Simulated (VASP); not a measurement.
# A VASP study of NaB3 (SCAN + D3): structure first, properties next, part 3 of 4

What structure does NaB3 take at this level, and what are its properties? The cell is invented: other elements were put on sites of a known structure type. It may not be a known or stable phase. Left out of this account: 1 further run (phonons: its modes failed a check).

VASP 6.6.1, plane waves and PAW; the level of theory is named at each step.

So far. Step 3 (Relaxing cell and atoms (SCAN + D3)): It ends with forces that vanish by symmetry and a pressure of 0.00 GPa. Step 4 (Density, ELF and potential (SCAN + D3)): In this run the pressure is 0.00 GPa, small enough to go on. The relaxed cell has a = 3.274 Å (conventional setting).

## (5) Band structure (SCAN + D3)

Level of this step: SCAN with D3; plane waves and PAW (Na_pv, B); invented cell (VASP).

Levels along the symmetry lines show where the bands peak and cross; KPOINTS_OPT computes them in the converged potential.

INCAR reads:

```
SYSTEM = NaB3
PREC = Accurate
ENCUT = 420
EDIFF = 1E-06
NELM = 100
ISMEAR = -1
SIGMA = 0.05
LREAL = .FALSE.
ALGO = Normal
METAGGA = SCAN
IVDW = 11
LASPH = .TRUE.
NBANDS = 22
LORBIT = 11
LWAVE = .FALSE.
LCHARG = .FALSE.
KPAR = 2
```

POSCAR reads:

```
NaB3
1.0
    3.2740177630      0.0000000000      0.0000000000
    0.0000000000      3.2740177630      0.0000000000
    0.0000000000      0.0000000000      3.2740177630
Na B
1 3
Direct
    0.0000000000      0.0000000000      0.0000000000
    0.0000000000      0.5000000000      0.5000000000
    0.5000000000      0.0000000000      0.5000000000
    0.5000000000      0.5000000000      0.0000000000
```

KPOINTS reads:

```
Automatic mesh
0
Gamma
7 7 7
0 0 0
```

KPOINTS_OPT reads:

```
Line mode
16
Line-mode
Reciprocal
  0.00000000   0.00000000   0.00000000 GAMMA
  0.00000000   0.50000000   0.00000000 X

  0.00000000   0.50000000   0.00000000 X
  0.50000000   0.50000000   0.00000000 M

  0.50000000   0.50000000   0.00000000 M
  0.00000000   0.00000000   0.00000000 GAMMA

  0.00000000   0.00000000   0.00000000 GAMMA
  0.50000000   0.50000000   0.50000000 R

  0.50000000   0.50000000   0.50000000 R
  0.00000000   0.50000000   0.00000000 X

  0.50000000   0.50000000   0.00000000 M
  0.50000000   0.50000000   0.50000000 R
```

Potentials, in the order of the species: Na_pv and B (PBE family, release 64).

On the command line:

```sh
> mpirun -np 2 vasp_std
```

What it wrote:

```text
[... set-up lines as in an earlier step ...]
 entering main loop
       N       E                     dE             d eps       ncg     rms          rms(c)
DAV:   1     0.810794134548E+02    0.81079E+02   -0.60766E+03   880   0.691E+02
DAV:   2    -0.163922862369E+02   -0.97472E+02   -0.87210E+02  1002   0.224E+02
DAV:   3    -0.210190683117E+02   -0.46268E+01   -0.45472E+01  1084   0.425E+01
DAV:   4    -0.210496968739E+02   -0.30629E-01   -0.30608E-01  1012   0.346E+00
DAV:   5    -0.210498307312E+02   -0.13386E-03   -0.13386E-03  1096   0.246E-01    0.214E+00
DAV:   6    -0.190646723649E+02    0.19852E+01   -0.24408E-01   982   0.432E+00    0.138E+00
DAV:   7    -0.191028726293E+02   -0.38200E-01   -0.10466E-01  1030   0.287E+00    0.222E-01
DAV:   8    -0.191035658233E+02   -0.69319E-03   -0.37363E-03  1208   0.606E-01    0.133E-01
DAV:   9    -0.191030871282E+02    0.47870E-03   -0.17580E-03  1132   0.659E-01    0.286E-02
DAV:  10    -0.191031316485E+02   -0.44520E-04   -0.12232E-04  1214   0.116E-01    0.997E-03
DAV:  11    -0.191031379697E+02   -0.63212E-05   -0.23032E-05  1210   0.752E-02    0.505E-03
DAV:  12    -0.191031337656E+02    0.42040E-05   -0.31976E-06  1106   0.255E-02    0.986E-04
DAV:  13    -0.191031333764E+02    0.38921E-06   -0.20966E-07   626   0.599E-03
   1 F= -.19309808E+02 E0= -.19307440E+02  d E =-.473543E-02
 Start KPOINTS_OPT (optional k-point list driver)
k-point batch [1-20\96]
       N       E                     dE             ncg
DAV:   1     0.118963794507E+03   -0.47512E+04      894
DAV:   2    -0.186736570667E+04   -0.19863E+04      950
DAV:   3    -0.197233220469E+04   -0.10497E+03     1078
DAV:   4    -0.197319109471E+04   -0.85889E+00     1030
DAV:   5    -0.197319519337E+04   -0.40987E-02     1076
DAV:   6    -0.197319523978E+04   -0.46412E-04     1044
DAV:   7    -0.197319524048E+04   -0.69858E-06      968
[...]
k-point batch [81-96\96]
       N       E                     dE             ncg
DAV:   1     0.175132573791E+04   -0.10160E+05      746
DAV:   2     0.174683058650E+03   -0.15766E+04      840
DAV:   3     0.103135015202E+03   -0.71548E+02      890
DAV:   4     0.102691567638E+03   -0.44345E+00      860
DAV:   5     0.102689902889E+03   -0.16647E-02      860
DAV:   6     0.102689888304E+03   -0.14586E-04      860
DAV:   7     0.102689888140E+03   -0.16421E-06      764
```

Wall time 45 s (2 MPI ranks of Intel Xeon Platinum 8488C (Sapphire Rapids), shared host); peak memory 0.29 GiB; 76 s of CPU time.

Parts of OUTCAR (step 5):

```text
   k-points           NKPTS =     20   k-points in BZ     NKDIM =     20   number of bands    NBANDS=     22

   NELECT =      16.0000    total number of electrons

 E-fermi :   5.3705

 k-point     1 :       0.0000    0.0000    0.0000
  band No.  band energies     occupation
    ...
      5       2.8567      2.00000
      6       2.8567      2.00000
      7       2.8567      2.00000
      8       4.7961      1.99998
      9       4.7961      1.99998
     10      10.9593      0.00000
     11      10.9593      0.00000
     12      10.9593      0.00000
     13      13.3934      0.00000
     14      15.3444      0.00000
    ...

 Edisp (eV)   -0.20667

  Total       0.00214     0.00214     0.00214     0.00000    -0.00000     0.00000
  in kB       0.09752     0.09752     0.09752     0.00000    -0.00000     0.00000
  external pressure =        0.10 kB  Pullay stress =        0.00 kB

  FREE ENERGIE OF THE ION-ELECTRON SYSTEM (eV)
  ---------------------------------------------------
  free  energy   TOTEN  =       -19.3098077094 eV

  energy  without entropy=      -19.3050722828  energy(sigma->0) =      -19.30744000

[... 9 parts as in an earlier step ...]

[... 8 further parts left out ...]
```

Numbers from this step:

| Property | Result |
| --- | --- |
| SCF cycles | 13 |
| bands | 22 |
| pressure | 0.009752 GPa |

Electronic bands along the path, in eV, zero at the Fermi level; # counts the bands kept:

| point | #2 | #3 | #4 | #5 | #6 | #7 | #8 | #9 |
| --- | --- | --- | --- | --- | --- | --- | --- | --- |
| Γ | -2.51 | -2.51 | -2.51 | -0.57 | -0.57 | 5.59 | 5.59 | 5.59 |
| 0.53 of the way | -6.42 | -1.85 | -1.85 | 0.07 | 2.77 | 3.85 | 3.85 | 3.89 |
| X | -9.17 | -0.96 | -0.96 | 1.57 | 1.73 | 2.15 | 2.15 | 4.47 |
| 0.53 of the way | -8.27 | -4.46 | -2.33 | -0.02 | 2.16 | 3.23 | 4.76 | 5.68 |
| M | -6.89 | -6.89 | -4.71 | 2.17 | 2.17 | 2.40 | 4.19 | 5.52 |
| 0.53 of the way | -5.45 | -5.11 | -1.44 | 0.57 | 1.98 | 3.68 | 4.58 | 5.61 |
| Γ | -2.51 | -2.51 | -2.51 | -0.57 | -0.57 | 5.59 | 5.59 | 5.59 |
| 0.47 of the way | -4.91 | -4.91 | -4.23 | 0.77 | 0.77 | 3.86 | 5.06 | 5.06 |
| R | -4.83 | -4.83 | -4.83 | -3.64 | -3.64 | -3.64 | 8.41 | 10.71 |
| 0.47 of the way | -7.45 | -3.76 | -3.54 | -2.46 | -0.89 | 1.63 | 6.85 | 8.19 |
| X | -9.17 | -0.96 | -0.96 | 1.57 | 1.73 | 2.15 | 2.15 | 4.47 |
| jump to M | -6.89 | -6.89 | -4.71 | 2.17 | 2.17 | 2.40 | 4.19 | 5.52 |
| 0.47 of the way | -6.35 | -6.35 | -4.26 | -1.40 | -0.68 | -0.68 | 8.20 | 8.50 |
| R | -4.83 | -4.83 | -4.83 | -3.64 | -3.64 | -3.64 | 8.41 | 10.71 |

Of the projections kept (Na, B), the largest for each band there; the rest of the weight can lie on other orbitals:

| point | #2 | #3 | #4 | #5 | #6 | #7 | #8 | #9 |
| --- | --- | --- | --- | --- | --- | --- | --- | --- |
| Γ | B 0.92 | B 0.92 | B 0.92 | B 1.00 | B 1.00 | B 1.00 | B 1.00 | B 1.00 |
| X | B 0.84 | B 1.00 | B 1.00 | B 1.00 | B 1.00 | B 0.90 | B 0.90 | B 0.90 |
| M | B 0.88 | B 0.88 | B 0.78 | B 1.00 | B 1.00 | B 1.00 | B 1.00 | B 0.96 |
| Γ | B 0.92 | B 0.92 | B 0.92 | B 1.00 | B 1.00 | B 1.00 | B 1.00 | B 1.00 |
| R | B 1.00 | B 1.00 | B 1.00 | B 0.83 | B 0.83 | B 0.83 | Na 1.00 | B 1.00 |
| X | B 0.84 | B 1.00 | B 1.00 | B 1.00 | B 1.00 | B 0.90 | B 0.90 | B 0.90 |

There is no gap at this level.

Of the bands kept, 3 cross the Fermi level on this path.

## (6) Density of states (SCAN + D3)

A density of states needs more k-points than a total energy; ISMEAR = -5 takes tetrahedra, and LORBIT projects the states on the PAW spheres. The mesh is finer than in the run before.

INCAR, as its differences from that of step 5:

```diff
@@ -5,3 +5,3 @@
 NELM = 100
-ISMEAR = -1
+ISMEAR = -5
 SIGMA = 0.05
@@ -17 +17,2 @@
 KPAR = 2
+NEDOS = 2001
```

POSCAR is that of step 5.

KPOINTS reads:

```
Automatic mesh
0
Gamma
10 10 10
0 0 0
```

On the command line:

```sh
> mpirun -np 2 vasp_std
```

What it wrote:

```text
[... set-up lines as in an earlier step ...]
 entering main loop
       N       E                     dE             d eps       ncg     rms          rms(c)
DAV:   1     0.802237423110E+02    0.80224E+02   -0.60666E+03  2536   0.699E+02
DAV:   2    -0.166157243972E+02   -0.96839E+02   -0.87288E+02  2792   0.223E+02
DAV:   3    -0.209681896972E+02   -0.43525E+01   -0.42832E+01  3050   0.412E+01
DAV:   4    -0.209959770636E+02   -0.27787E-01   -0.27767E-01  2862   0.332E+00
DAV:   5    -0.209960913446E+02   -0.11428E-03   -0.11438E-03  3008   0.224E-01    0.213E+00
DAV:   6    -0.190084454132E+02    0.19876E+01   -0.24502E-01  2808   0.434E+00    0.138E+00
DAV:   7    -0.190453395741E+02   -0.36894E-01   -0.10521E-01  2894   0.286E+00    0.224E-01
DAV:   8    -0.190458685518E+02   -0.52898E-03   -0.38314E-03  3340   0.601E-01    0.134E-01
DAV:   9    -0.190452112738E+02    0.65728E-03   -0.18144E-03  3224   0.654E-01    0.288E-02
DAV:  10    -0.190452033166E+02    0.79572E-05   -0.12500E-04  3376   0.119E-01    0.102E-02
DAV:  11    -0.190451944724E+02    0.88443E-05   -0.24491E-05  3450   0.757E-02    0.522E-03
DAV:  12    -0.190451821545E+02    0.12318E-04   -0.35362E-06  3182   0.264E-02    0.101E-03
DAV:  13    -0.190451796917E+02    0.24628E-05   -0.22717E-07  1712   0.615E-03    0.267E-04
DAV:  14    -0.190451803179E+02   -0.62619E-06   -0.51683E-08  1580   0.293E-03
   1 F= -.19251855E+02 E0= -.19251855E+02  d E =0.000000E+00
 -----------------------------------------------------------------------------
|                                                                             |
|           W    W    AA    RRRRR   N    N  II  N    N   GGGG   !!!           |
|           W    W   A  A   R    R  NN   N  II  NN   N  G    G  !!!           |
|           W    W  A    A  R    R  N N  N  II  N N  N  G       !!!           |
|           W WW W  AAAAAA  RRRRR   N  N N  II  N  N N  G  GGG   !            |
|           WW  WW  A    A  R   R   N   NN  II  N   NN  G    G                |
|           W    W  A    A  R    R  N    N  II  N    N   GGGG   !!!           |
|                                                                             |
|     Tetrahedron method does not include variations of the Fermi             |
|     occupations, so forces and stress will be inaccurate. We suggest        |
|     using a different smearing scheme ISMEAR = 1 or 2 for metals in         |
|     relaxations.                                                            |
|                                                                             |
 -----------------------------------------------------------------------------
```

It took 45 s on 2 MPI ranks; peak memory 0.3 GiB.

OUTCAR, selected parts (step 6):

```text
   k-points           NKPTS =     56   k-points in BZ     NKDIM =     56   number of bands    NBANDS=     22

   NELECT =      16.0000    total number of electrons

 E-fermi :   5.5814

 k-point     1 :       0.0000    0.0000    0.0000
  band No.  band energies     occupation
    ...
      5       2.8593      2.00000
      6       2.8593      2.00000
      7       2.8593      2.00000
      8       4.7995      2.07600
      9       4.7995      1.61380
     10      10.9617      0.00000
     11      10.9617      0.00000
     12      10.9617      0.00000
     13      13.4013      0.00000
     14      15.3499      0.00000
    ...

 Edisp (eV)   -0.20667

  Total       0.05961     0.05961     0.05961     0.00000    -0.00000     0.00000
  in kB       2.72159     2.72159     2.72159     0.00000    -0.00000     0.00000
  external pressure =        2.72 kB  Pullay stress =        0.00 kB

 POSITION                                       TOTAL-FORCE (eV/Angst)
 -----------------------------------------------------------------------------------
      0.00000      0.00000      0.00000         0.000000      0.000000      0.000000
      0.00000      1.63701      1.63701         0.000000      0.000000      0.000000
      1.63701      0.00000      1.63701         0.000000      0.000000      0.000000
      1.63701      1.63701      0.00000         0.000000      0.000000      0.000000
 -----------------------------------------------------------------------------------
    total drift:                               -0.000000      0.000000     -0.000000

  FREE ENERGIE OF THE ION-ELECTRON SYSTEM (eV)
  ---------------------------------------------------
  free  energy   TOTEN  =       -19.2518546508 eV

  energy  without entropy=      -19.2518546508  energy(sigma->0) =      -19.25185465

[... 6 parts as in an earlier step ...]

[... 10 further parts left out ...]
```

With tetrahedra the forces and stress of a metal are not exact derivatives of the energy.

Numbers from this step:

| Property | Result |
| --- | --- |
| SCF cycles | 14 |
| irreducible k-points | 56 |
| free energy (TOTEN) | -19.25 eV |
| Fermi energy | 5.581 eV |
| pressure | 0.2722 GPa |
| DOS at the Fermi level | 0.9091 states/eV/cell |

The density of states has structure finer than the step of the table below, so its rows give means over 0.5 eV, whole bins alone (the curve runs from -12.0 to 7.99 eV). Peaks (eV: height): total -3.00: 1.40, 2.12: 1.75, 3.12: 1.69, 4.70: 1.57, 5.44: 1.68, 6.74: 1.63, 7.91: 1.79; B p -2.39: 0.531, 2.09: 0.588, 3.12: 0.669, 4.72: 0.694, 5.44: 0.857, 6.74: 0.887, 7.91: 1.04; B s -10.72: 0.250, -6.49: 0.300, -5.32: 0.280, 0.49: 0.153, 2.12: 0.401, 3.12: 0.306, 4.70: 0.231.

States under -12.0 eV and over 8.0 eV are left out. Density of states against energy, zero at the Fermi level; means over each step; values in states/eV/cell:

| energy (eV) | total | B p | B s |
| --- | --- | --- | --- |
| -11.5 | 0.418 | 0.0213 | 0.160 |
| -11.0 | 0.574 | 0.0366 | 0.215 |
| -10.5 | 0.627 | 0.0491 | 0.229 |
| -10.0 | 0.537 | 0.0522 | 0.189 |
| -9.5 | 0.454 | 0.0540 | 0.152 |
| -9.0 | 0.461 | 0.0652 | 0.143 |
| -8.5 | 0.484 | 0.0729 | 0.142 |
| -8.0 | 0.552 | 0.0860 | 0.159 |
| -7.5 | 0.735 | 0.112 | 0.219 |
| -7.0 | 0.883 | 0.130 | 0.273 |
| -6.5 | 0.929 | 0.147 | 0.283 |
| -6.0 | 0.817 | 0.143 | 0.240 |
| -5.5 | 0.910 | 0.175 | 0.257 |
| -5.0 | 0.774 | 0.164 | 0.208 |
| -4.5 | 0.859 | 0.234 | 0.168 |
| -4.0 | 1.05 | 0.340 | 0.136 |
| -3.5 | 1.09 | 0.376 | 0.122 |
| -3.0 | 1.23 | 0.455 | 0.113 |
| -2.5 | 1.29 | 0.507 | 0.101 |
| -2.0 | 1.22 | 0.488 | 0.0907 |
| -1.5 | 1.07 | 0.427 | 0.0819 |
| -1.0 | 0.932 | 0.371 | 0.0809 |
| -0.5 | 0.925 | 0.365 | 0.0855 |
| 0.0 | 0.937 | 0.354 | 0.105 |
| 0.5 | 1.07 | 0.386 | 0.143 |
| 1.0 | 0.831 | 0.323 | 0.0972 |
| 1.5 | 0.945 | 0.387 | 0.109 |
| 2.0 | 1.51 | 0.537 | 0.302 |
| 2.5 | 0.864 | 0.318 | 0.173 |
| 3.0 | 1.55 | 0.609 | 0.280 |
| 3.5 | 1.01 | 0.402 | 0.180 |
| 4.0 | 0.765 | 0.342 | 0.0996 |
| 4.5 | 1.38 | 0.604 | 0.200 |
| 5.0 | 1.35 | 0.633 | 0.175 |
| 5.5 | 1.50 | 0.767 | 0.155 |
| 6.0 | 1.01 | 0.514 | 0.119 |
| 6.5 | 1.47 | 0.792 | 0.131 |
| 7.0 | 1.40 | 0.763 | 0.127 |
| 7.5 | 1.22 | 0.687 | 0.103 |

The finer mesh and the other smearing move the Fermi level by +0.21 eV from the 7×7×7 run, one measure of the sampling error in the zero of the bands above. Of the states within 0.3 eV of the Fermi level, the largest shares in the PAW spheres are B p 38 % and B s 11 %. The rest lies in smaller channels or between the spheres.

## (7) A semilocal run for the hybrid's start

This step: PBE; plane waves and PAW (Na_pv, B); invented cell (VASP 6.6.1).

A hybrid converges badly from random orbitals, so a cheap semilocal run writes a WAVECAR on the same mesh first.

INCAR reads:

```
SYSTEM = NaB3
PREC = Accurate
ENCUT = 420
EDIFF = 1E-05
NELM = 100
ISMEAR = -1
SIGMA = 0.05
LREAL = .FALSE.
ALGO = Normal
GGA = PE
NBANDS = 14
LORBIT = 11
LWAVE = .TRUE.
LCHARG = .FALSE.
KPAR = 2
```

POSCAR is that of step 6.

KPOINTS reads:

```
Automatic mesh
0
Gamma
4 4 4
0 0 0
```

On the command line:

```sh
> mpirun -np 2 vasp_std
```

What it wrote:

```text
[banner, memory and clock lines left out]
running    2 mpi-ranks, on    1 nodes
 distrk:  each k-point on    1 cores,    2 groups
 distr:  one band on    1 cores,    1 groups

 POSCAR found type information on POSCAR NaB
 POSCAR found :  2 types and       4 ions
 LDA part: xc-table for (Slater+PW92), standard interpolation
 POSCAR, INCAR and KPOINTS ok, starting setup
 FFT: planning ... GRIDC
 FFT: planning ... GRID_SOFT
 FFT: planning ... GRID
 WAVECAR not read
 entering main loop
       N       E                     dE             d eps       ncg     rms          rms(c)
DAV:   1     0.664288667281E+02    0.66429E+02   -0.69153E+03   302   0.110E+03
DAV:   2    -0.109297342008E+02   -0.77359E+02   -0.71999E+02   322   0.251E+02
DAV:   3    -0.139488262672E+02   -0.30191E+01   -0.29156E+01   352   0.466E+01
DAV:   4    -0.139966608465E+02   -0.47835E-01   -0.47760E-01   298   0.503E+00
DAV:   5    -0.139972172938E+02   -0.55645E-03   -0.55570E-03   384   0.545E-01    0.200E+00
DAV:   6    -0.139426310419E+02    0.54586E-01   -0.28274E-02   328   0.200E+00    0.123E+00
DAV:   7    -0.139156845137E+02    0.26947E-01   -0.53902E-02   342   0.293E+00    0.142E-01
DAV:   8    -0.139154553532E+02    0.22916E-03   -0.32955E-03   336   0.458E-01    0.192E-02
DAV:   9    -0.139154539911E+02    0.13621E-05   -0.40489E-05   328   0.590E-02
   1 F= -.13915454E+02 E0= -.13907028E+02  d E =-.168516E-01
 writing wavefunctions
```

It took 7.2 s on 2 MPI ranks; peak memory 0.23 GiB; 3.4 s of CPU time.

OUTCAR, selected parts (step 7):

```text
   k-points           NKPTS =     10   k-points in BZ     NKDIM =     10   number of bands    NBANDS=     14

   NELECT =      16.0000    total number of electrons

 E-fermi :   5.5012

 k-point     1 :       0.0000    0.0000    0.0000
  band No.  band energies     occupation
    ...
      5       2.9863      2.00000
      6       2.9863      2.00000
      7       2.9863      2.00000
      8       4.9800      1.99994
      9       4.9800      1.99994
     10      10.6384      0.00000
     11      10.6384      0.00000
     12      10.6384      0.00000
     13      12.9034      0.00000
     14      14.5821      0.00000

  Total        0.6879602      0.6879602      0.6879602      0.0000000     -0.0000000      0.0000000
  in kB       31.4073144     31.4073144     31.4073144      0.0000000     -0.0000000      0.0000000
  external PRESSURE =      31.4073144 kB  Pullay stress =       0.0000000 kB

  FREE ENERGIE OF THE ION-ELECTRON SYSTEM (eV)
  ---------------------------------------------------
  free  energy   TOTEN  =       -13.9154539911 eV

  energy  without entropy=      -13.8986024112  energy(sigma->0) =      -13.90702820

[... 7 parts as in an earlier step ...]

[... 10 further parts left out ...]
```

At this level the cell is under a pressure of 3.1 GPa, so at these settings it is away from equilibrium.

Numbers from this step:

```
SCF cycles              : 9
bands                   : 14
irreducible k-points    : 10
free energy (TOTEN)     : -13.92 eV
energy at zero smearing : -13.91 eV
Fermi energy            : 5.501 eV
pressure                : 3.141 GPa
```

[end of part 3 of 4]

[Lines on the potential files, build, host, timing and source positions are cut from VASP's logs without a mark.]

[Logs are printed without paths, hosts, clocks, repeated set-up lines and the standing remarks that a program may print on its own settings, such as how far it seeks lower states.]

[Hosts, paths, dates, database ids (printed as entryN), source tags and the programs' standing remarks are cut or masked in the printed files.]

[A measured line is paired with the nearest computed mode of its activity, which favours agreement.]

[In band tables of VASP the shares of atoms and orbitals are scaled to a sum of 1 inside the atoms' spheres.]
